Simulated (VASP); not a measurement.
# Settings for HfO₂: self-consistent run

HfO₂, P1 (no. 1), 24 atoms in the cell. PBE; PAW potentials Hf_pv, O (PBE set). VASP 6.6.1.

Wanted: energy within 2 meV/atom; forces within 0.01 eV/Å.

What the run is for: forces in a large cell; Accuracy asked: standard; Cell repeated: 1 × 1 × 2.

POSCAR:
```
HfO2
1.0
    5.1180000000      0.0000000000      0.0000000000
    0.0000000000      5.1857000000      0.0000000000
   -1.7173261196      0.0000000000     10.4277342812
Hf O
8 16
Direct
    0.2755170000      0.4694030000      0.3578630000
    0.2686420000      0.4577430000      0.8570620000
    0.7226590000      0.9682860000      0.3976920000
    0.7319440000      0.9611630000      0.9008300000
    0.7194870000      0.5307580000      0.1457470000
    0.7284350000      0.5400230000      0.6395670000
    0.2861120000      0.0359850000      0.1057530000
    0.2853810000      0.0342280000      0.5997700000
    0.0682590000      0.1653390000      0.4223200000
    0.0749350000      0.1635870000      0.9213160000
    0.9339820000      0.6647390000      0.3243650000
    0.9301000000      0.6665910000      0.8256420000
    0.9263330000      0.8397750000      0.0782170000
    0.9215120000      0.8237240000      0.5757250000
    0.0754210000      0.3294110000      0.1777340000
    0.0841810000      0.3289930000      0.6707850000
    0.4514430000      0.7550330000      0.4875540000
    0.4457090000      0.7332550000      0.9946320000
    0.5483990000      0.2452540000      0.2601090000
    0.5495960000      0.2362600000      0.7600250000
    0.5648660000      0.2713190000      0.0085550000
    0.5482370000      0.2554540000      0.5072230000
    0.4367900000      0.7617730000      0.2398720000
    0.4446040000      0.7507170000      0.7383200000
```

The series start from Plane-wave cutoff (eV): 460; Projection operators (LREAL): False; Parallel layout: defaults; Electronic algorithm: ALGO=Normal; Bands a block (NSIM): NSIM=4; Data layout and linear algebra: defaults. Each series keeps the choices made before it, and each single choice may use up half of a tolerance.

## Plane-wave cutoff (eV)

| Plane-wave cutoff (eV) | Energy less reference (meV/atom) | Forces, largest deviation (eV/Å) | SCF iterations | Time (s) |
|---|---|---|---|---|
| 360 | -21.8 | 0.028 | 16 | 26 |
| 400 | -8.0 | 0.016 | 16 | 29 |
| 460 | 2.8 | 0.005 | 16 | 30 |
| 520 | 5.2 | 0.006 | 16 | 50 |
| 640 | 2.2 | 0.002 | 16 | 73 |
| 800 (reference) | 0.0 | 0.000 | 16 | 98 |

Chosen: 800; the next looser run is off by more than half of the tolerance, so convergence isn't shown beyond this value.

## Projection operators (LREAL)

| Projection operators (LREAL) | Energy less reference (meV/atom) | Forces, largest deviation (eV/Å) | SCF iterations |
|---|---|---|---|
| False | 0.0 | 0.000 | 16 |
| Auto, ROPT -0.0001 | -0.4 | 0.002 | 16 |
| Auto, ROPT -0.00025 | -0.3 | 0.008 | 16 |
| Auto, ROPT -0.0005 | -0.2 | 0.016 | 16 |
| Auto, ROPT -0.001 | -0.5 | 0.021 | 16 |
| Auto, ROPT -0.002 | -1.4 | 0.120 | 16 |

Chosen: False.

## Parallel layout

| Parallel layout | Energy less reference (meV/atom) | Forces, largest deviation (eV/Å) | SCF iterations |
|---|---|---|---|
| defaults | 0.0 | 0.000 | 16 |
| NCORE=2 | 0.0 | 0.000 | 16 |
| NCORE=4 | 0.0 | 0.000 | 16 |
| NCORE=8 | 0.0 | 0.000 | 16 |
| KPAR=2 | 0.0 | 0.000 | 16 |
| KPAR=2 NCORE=2 | 0.0 | 0.000 | 16 |
| KPAR=4 | 0.0 | 0.000 | 16 |
| KPAR=4 NCORE=2 | 0.0 | 0.000 | 16 |
| KPAR=8 | 0.0 | 0.000 | 16 |
| NPAR=2 | 0.0 | 0.000 | 16 |

Chosen: NPAR=2; it ran faster than the first row here, though the host's load varied.

## Electronic algorithm

| Electronic algorithm | Energy less reference (meV/atom) | Forces, largest deviation (eV/Å) | SCF iterations |
|---|---|---|---|
| ALGO=Normal | 0.0 | 0.000 | 16 |
| ALGO=Fast | 0.0 | 0.000 | 18 |
| ALGO=VeryFast | 0.0 | 0.000 | 23 |
| ALGO=All ISEARCH=1 | 0.0 | 0.000 | 21 |

Chosen: ALGO=Normal.

## Bands a block (NSIM)

| Bands a block (NSIM) | Energy less reference (meV/atom) | Forces, largest deviation (eV/Å) | SCF iterations |
|---|---|---|---|
| NSIM=4 | 0.0 | 0.000 | 16 |
| NSIM=1 | 0.0 | 0.000 | 16 |
| NSIM=2 | 0.0 | 0.000 | 16 |
| NSIM=8 | 0.0 | 0.000 | 16 |
| NSIM=16 | 0.0 | 0.000 | 16 |

Chosen: NSIM=4.

## Data layout and linear algebra

| Data layout and linear algebra | Energy less reference (meV/atom) | Forces, largest deviation (eV/Å) | SCF iterations |
|---|---|---|---|
| defaults | 0.0 | 0.000 | 16 |
| LPLANE=False | 0.0 | 0.000 | 16 |
| LSCALAPACK=False | 0.0 | 0.000 | 16 |
| LSCALU=True | 0.0 | 0.000 | 16 |

Chosen: defaults.

## All choices together

| Input | Energy less reference (meV/atom) | Forces, largest deviation (eV/Å) | Time (s) |
|---|---|---|---|
| the program's defaults (naive) | -8.1 | 0.053 | 14 |
| chosen settings | 0.0 | 0.000 | 55 |
| reference settings throughout | 0.0 | 0.000 | 98 |

The chosen settings stay within the tolerance of the reference run, but the reference itself isn't shown to be converged in: Plane-wave cutoff (eV).

## The input

INCAR:
```
SYSTEM = HfO2
GGA = PE ; ISMEAR = 0
SIGMA = 0.03 ; LWAVE = .False.
LCHARG = .False. ; ISIF = 2
ISYM = 0 ; PREC = Accurate
LASPH = .True. ; LREAL = .False.
ALGO = Normal ; EDIFF = 1E-6
NELM = 120 ; GGA_COMPAT = .False.
ENCUT = 800 ; EFERMI = MIDGAP
NPAR = 2 ; NSIM = 4
```

KPOINTS:
```
k-points
0
Gamma
  3 3 2
```

Commands:
```
cat potpaw_PBE.64/Hf_pv/POTCAR potpaw_PBE.64/O/POTCAR > POTCAR
mpirun -np 8 vasp_std > vasp.out
```

Limits: Only the k mesh 3 × 3 × 2 was run, so its error is untested.

The chosen input took VASP 6.6.1 55 s on 8 cores (Intel Xeon 6975P-C (Granite Rapids)), a shared host.

## An input that fails: Gamma-only program on a mesh of k points

VASP's message: You are using the Gamma-point-only version with more than one k-point or some other non-Gamma k-point.

k mesh: 3 × 3 × 2 becomes 2 × 2 × 2.

Changes against the starting input:
```
- NELM = 120
+ NELM = 87
- vasp_std
+ vasp_gam
(KPOINTS)
-k-points
+Automatic mesh
-  3 3 2
+  2 2 2
+  0 0 0
```
